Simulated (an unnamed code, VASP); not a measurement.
# Cross-check of SiC (Moissanite 3C) between VASP and the unnamed code

Wanted: the spread between two codes on one cell, functional and k mesh. The cell is taken from a series of runs on this material, whose earlier steps may have relaxed, scaled, displaced or heated it; both programs get it as it stands.

Main program and level: unnamed code; plane waves, with VASP 6.6.1 beside it; PBE.

### Step 1. Set-up

The structure is cubic, space group F-43m (No. 216). The conventional cell has a = 4.380 Å, b = 4.380 Å, c = 4.380 Å, α = 90.00°, β = 90.00°, γ = 90.00°. Nearest to Si lie 4 C at 1.90 Å. Nearest to C lie 4 Si at 1.90 Å. Farther neighbours are not listed.

### Step 2. The unnamed code: zone-centre phonons, PBE

The unnamed code runs on its PAW soft_1 files.

Second derivatives magnify differences that forces hide, and they need a tight electronic threshold.

Input file input.yaml:

```yaml
crystal:
  lattice:
    - [0.0, 2.1898541788, 2.1898541788]
    - [2.1898541788, 0.0, 2.1898541788]
    - [2.1898541788, 2.1898541788, 0.0]
  atoms:
    - { symbol: Si, position: [0.0, 0.0, 0.0] }
    - { symbol: C, position: [0.25, 0.25, 0.25] }
kpoints:
  mp_grid: { grid: [12, 12, 12] }
hamiltonian:
  xc: pbe
  pseudopotentials: { kind: paw, paw: { folder: soft_1 } }
scf:
  occupations: { method: fixed }
output:
  eigenvalues: true
phonons:
  method: dfpt
  dielectric: true
  rigid_motions: translations
  raman: true
```

Command:

```
dft run input.yaml --threads 4 --pin off --max-ram 16384MiB --backend cpu --events-out ev --progress --plain --runs-dir out
```

Numbers of over 12 decimals in the logs are rounded to 6 here.

What it wrote:

```text
Engine: dft, x86_64-unknown-linux-gnu
Pseudopotentials: kind: paw
Pseudopotential: Si, paw, valence charge 4, recommended cutoff 420 eV (normal), soft_1/Si.paw
Pseudopotential: C, paw, valence charge 4, recommended cutoff 420 eV (normal), soft_1/C.paw
Functional definition: PBE
  parameter kappa = 0.804
  parameter beta = 0.066725
  exchange = pbe_x(kappa = kappa, mu = beta*pi^2/3)
  correlation = pbe_c(beta = beta)
Crystal: 2 atoms, lattice volume = 21.003 Å³
Basis set: ecut = 420 eV, 411 PW (Γ), exchange–correlation on 48×48×48 points (8 copies of the dense FFT grid, shifted against one another)
Bands: 8, of which v1, the nominal top of the filled ones, is band 4 counted from 1 (3 counted from 0)
Symmetry: 24 space group operations
k-points: 280 of 1728 (irreducible under 4 space group operations, time reversal used)
Non-local potential: Si, projectors of the file, l = 0: 2, l = 1: 2, l = 2: 1
Non-local potential: C, projectors of the file, l = 0: 2, l = 1: 2, l = 2: 1
PAW form: soft (Blöchl's): semilocal exchange-correlation on the pseudo side does not see the compensation charge
PAW one-centre angular grid: Si, 110 points (default); XC on 64 Gauss nodes
PAW one-centre angular grid: C, 110 points (default); XC on 64 Gauss nodes
Initial density: superposition of atomic densities (chi_scale 0.1, normalization cell, long waves kept (reshape's long-wave potential 0.00 eV rms))
Initial wavefunctions: pseudopotential atomic-orbital guess
Functional: x = pbe(κ = 0.804, μ = 0.219515), c = pbe(β = 0.066725)
SCF iter   1: F=—  HF=-888.619150 eV  |F-HF|=—  |Δ(HF+E_count)|=         —  Δρ=1.35e-1  dr2=4.75e0  ethr=3.10e-3  ⟨swp⟩=4.5  Hψ=15547  notcnv=0  defer=257
preconditioner: auto → none  [insulator: Δε(μ)=3.251 eV  Ē_g=14.588 eV  n_scr=0 (ndim 8)  ℏωp=22.9 eV  f_vac=0.000  ε∞_Penn≈3.5]
SCF iter   2: F=—  HF=-887.245338 eV  |F-HF|=—  |Δ(HF+E_count)|=    1.37e0  Δρ=4.98e-2  dr2=3.32e-1  ethr=3.10e-3  ⟨swp⟩=3.0  Hψ=7173  notcnv=0  defer=532
SCF iter   3: F=—  HF=-887.164900 eV  |F-HF|=—  |Δ(HF+E_count)|=   8.04e-2  Δρ=1.97e-2  dr2=4.27e-2  ethr=3.10e-3  ⟨swp⟩=2.3  Hψ=4080  notcnv=0  defer=531
SCF iter   4: F=—  HF=-887.162817 eV  |F-HF|=—  |Δ(HF+E_count)|=   2.08e-3  Δρ=1.34e-3  dr2=2.55e-4  ethr=5.34e-4  ⟨swp⟩=2.0  Hψ=2814  notcnv=0  defer=546
SCF iter   5: F=—  HF=-887.162940 eV  |F-HF|=—  |Δ(HF+E_count)|=   1.23e-4  Δρ=2.29e-4  dr2=3.66e-6  ethr=3.18e-6  ⟨swp⟩=2.4  Hψ=3858  notcnv=0  defer=546
SCF iter   6: F=—  HF=-887.162946 eV  |F-HF|=—  |Δ(HF+E_count)|=   6.16e-6  Δρ=6.20e-5  dr2=4.03e-7  ethr=4.58e-8  ⟨swp⟩=2.0  Hψ=3360  notcnv=0  defer=34
SCF iter   7: F=—  HF=-887.162946 eV  |F-HF|=—  |Δ(HF+E_count)|=   5.36e-7  Δρ=8.44e-6  dr2=7.50e-9  ethr=5.04e-9  ⟨swp⟩=2.0  Hψ=3171  notcnv=0
SCF iter   8: F=-887.162946 eV  HF=-887.162946 eV  |F-HF|=4.55e-13  |Δ(HF+E_count)|=   1.03e-9  Δρ=5.44e-7  dr2=3.24e-11  ethr=1.25e-12  ⟨swp⟩=6.5  Hψ=16356  notcnv=0
SCF 1 converged in 8 iterations: F = -887.162946 eV  dr2 = 3.24e-11
  greatest PAW one-centre occupation: 0.645 electrons in one spin orbital (limit 2), on the C atom at site 1 (counted from 0), in its partial waves of l = 0
NSCF: frozen V_eff on 1 k-points
DFPT response loops at Γ: preconditioner auto → none (the input reference at scf.mixing.eps_inf says where Resta's filter doesn't serve); β = 0.50; Broyden in place of MSR1
── the response to a field inside a basis, on 14×14×14 k-points: an SCF that follows is theirs, and a resumed run solves both again ──
Bands: 5, of which v1, the nominal top of the filled ones, is band 4 counted from 1 (3 counted from 0)
k-points: 280 of 2744 (irreducible under 6 space group operations, time reversal used)
Initial density: handed on by an earlier stage of this run
Initial wavefunctions: pseudopotential atomic-orbital guess (no wavefunctions were taken with the density)
Eigensolver: Dense (280 Hₖ)
SCF iter   1: F=—  HF=-887.163268 eV  |F-HF|=—  |Δ(HF+E_count)|=         —  Δρ=1.73e-4  dr2=8.63e-7  ethr=1.00e-1
preconditioner: auto → none  [insulator: Δε(μ)=1.491 eV  Ē_g=10.609 eV  n_scr=0 (ndim 8)  ℏωp=22.9 eV  f_vac=0.000  ε∞_Penn≈5.7]
SCF iter   2: F=—  HF=-887.163270 eV  |F-HF|=—  |Δ(HF+E_count)|=   2.00e-6  Δρ=8.81e-5  dr2=2.30e-7  ethr=1.08e-8
SCF iter   3: F=—  HF=-887.163270 eV  |F-HF|=—  |Δ(HF+E_count)|=   7.42e-7  Δρ=1.91e-5  dr2=5.87e-8  ethr=2.87e-9
SCF iter   4: F=—  HF=-887.163270 eV  |F-HF|=—  |Δ(HF+E_count)|=   5.12e-9  Δρ=1.36e-6  dr2=1.29e-10  ethr=7.34e-10
SCF iter   5: F=-887.163270 eV  HF=-887.163270 eV  |F-HF|=1.59e-12  |Δ(HF+E_count)|=  1.35e-10  Δρ=1.08e-7  dr2=8.15e-13  ethr=1.61e-12
SCF 1 converged in 5 iterations: F = -887.163270 eV  dr2 = 8.15e-13
  greatest PAW one-centre occupation: 0.646 electrons in one spin orbital (limit 2), on the C atom at site 1 (counted from 0), in its partial waves of l = 0
DFPT response loops at Γ: mixed as the last ones told, above
DFPT response loops at Γ: mixed as the last ones told, above
SCF converged after 8 iterations
Free energy (F): -887.162946 eV
Harris-Foulkes:  -887.162946 eV  (|F-HF|=4.55e-13)
Internal energy: -887.162946 eV  (E = F + TS)
E sigma→0 (E₀):  -887.162946 eV
Fermi energy:    9.294530 eV
--- Per-component energies (eV) ---
  E_band       = 27.496816
  E_kinetic    = 132.562205
  E_local      = -96.367333  (includes V_loc(G=0)·N_el)
  E_nonlocal   = 45.009464
  E_hartree    = 31.977342
  E_xc         = -105.399950
  E_vxc        = -108.346450  (∫ρ·V_xc dr)
  E_paw        = -611.572499  (= ΣΔE_a)
  E_vpaw       = -9.315807  (= ΣTr[D̂ρ^β])
  E_aug_tail   = 0.000052  (compensation charges beyond the density's cutoff)
  E_ewald      = -283.372228
  E_smearing   = -0.000000  (= −TS)
  E_closure    = 0.000000  (closes the sum)
  Σ components = -887.162946   (vs F -887.162946, Δ=0.00e0)
--- Band table (eV; the first three rows and the last of 280) ---
  k-point 0: bands = ["-5.9965", "9.2945", "9.2945", "9.2945", "15.3264", "16.4980", "16.4980", "16.4980"]
  k-point 1: bands = ["-5.8623", "8.5680", "9.1998", "9.1998", "15.5847", "16.6348", "16.6717", "16.6717"]
  k-point 2: bands = ["-5.4639", "6.9325", "8.9651", "8.9651", "15.4890", "17.0127", "17.0127", "17.4950"]
  k-point 279: bands = ["-0.8248", "2.2895", "4.3718", "4.6625", "14.4815", "18.5850", "18.6047", "18.9994"]
--- Phonons (Γ-DFPT): 2 representative perturbations + reference, on 280 of 1728 k-points (Σ response iterations 6) ---
  k mesh reduced under 4 symmetry operations, with k and −k counted as one. Each operation leaves every solved perturbation unchanged. A smaller set is not considered because the run solves the response to a homogeneous field
  ASR residual: 2.638e-4 → 0.000e0 eV/Å²; symmetrization residual: 3.990e-7 eV/Å²
  ASR residual per site (eV/Å²): 1.46e-4 2.64e-4
  Γ frequencies (cm⁻¹): 0.00 0.00 0.00 774.91 774.91 774.91
  ε∞ (high-frequency dielectric tensor):
        7.001144    -0.000000     0.000000
       -0.000000     7.001144     0.000000
        0.000000     0.000000     7.001144
  ε⁰ (static dielectric tensor: ions relaxed, cell fixed):
       10.388321    -0.000000    -0.000000
       -0.000000    10.388321     0.000000
       -0.000000     0.000000    10.388321
  ε⁰ − ε∞ (ionic part):
        3.387177    -0.000000    -0.000000
       -0.000000     3.387177     0.000000
       -0.000000     0.000000     3.387177
  softest optical mode at Γ: 774.91 cm⁻¹; the repairs (sum rule, projections) moved no ω² at Γ by more than (2.46 cm⁻¹)²
  Born effective charges Z* (e; rows j = field, columns β = displacement):
    site 0:
         2.70256   -0.00000   -0.00000
         0.00000    2.70256    0.00000
        -0.00000    0.00000    2.70256
    site 1:
        -2.70256    0.00000    0.00000
        -0.00000   -2.70256   -0.00000
         0.00000   -0.00000   -2.70256
  Z* charge neutrality: 2.466e-4 e pre-enforcement
  solved inside a basis spanned on kpoints, on 14×14×14 k-points: ε∞ is read to err by 1.9e-2, Z* by 8.9e-3 e (field_mesh: kpoints solves on kpoints); Z* is corrected for what the basis lacks
  Raman tensors (in the event stream and the table raman_tensors.tsv): an entry may err by 5.1e-4 Å², one of the second-order susceptibility by 5.6e-3 pm/V (basis, points and sum rule); their sum over the sites missed zero by 4.668e-6 Å² ahead of its enforcement
  optical modes at Γ without the LO–TO term, one row a degenerate level:
      ω (cm⁻¹)  modes    IR ((D/Å)²/amu)  static Raman (Å⁴/amu)  depolarisation
        774.91      3            60.0873                36.6495           0.750
  optical modes at Γ + LO–TO along q̂ = [1.0000, 0.0000, 0.0000]:
      ω (cm⁻¹)  modes    IR ((D/Å)²/amu)  static Raman (Å⁴/amu)  depolarisation
        774.91      2            40.0582                24.4330           0.750
        943.93      1            20.0291                60.7028           0.750
  optical modes at Γ + LO–TO along q̂ = [0.0000, 1.0000, 0.0000]:
      ω (cm⁻¹)  modes    IR ((D/Å)²/amu)  static Raman (Å⁴/amu)  depolarisation
        774.91      2            40.0582                24.4330           0.750
        943.93      1            20.0291                60.7028           0.750
  optical modes at Γ + LO–TO along q̂ = [0.0000, 0.0000, 1.0000]:
      ω (cm⁻¹)  modes    IR ((D/Å)²/amu)  static Raman (Å⁴/amu)  depolarisation
        774.91      2            40.0582                24.4330           0.750
        943.93      1            20.0291                60.7028           0.750
```

Wall time 29 s (4 threads of Intel Xeon Platinum 8488C (Sapphire Rapids), shared host); peak memory 0.94 GiB.

(Continued in part 2 of 2.)

[Lines on the potential files, build, host, timing and source positions are cut from VASP's logs without a mark.]

[Logs are printed without paths, hosts, clocks, repeated set-up lines and the standing remarks that a program may print on its own settings, such as how far it seeks lower states.]

[Hosts, paths, dates, database ids (printed as entryN), source tags and the programs' standing remarks are cut or masked in the printed files.]

[VASP runs that did not converge can be left out without a line of their own.]
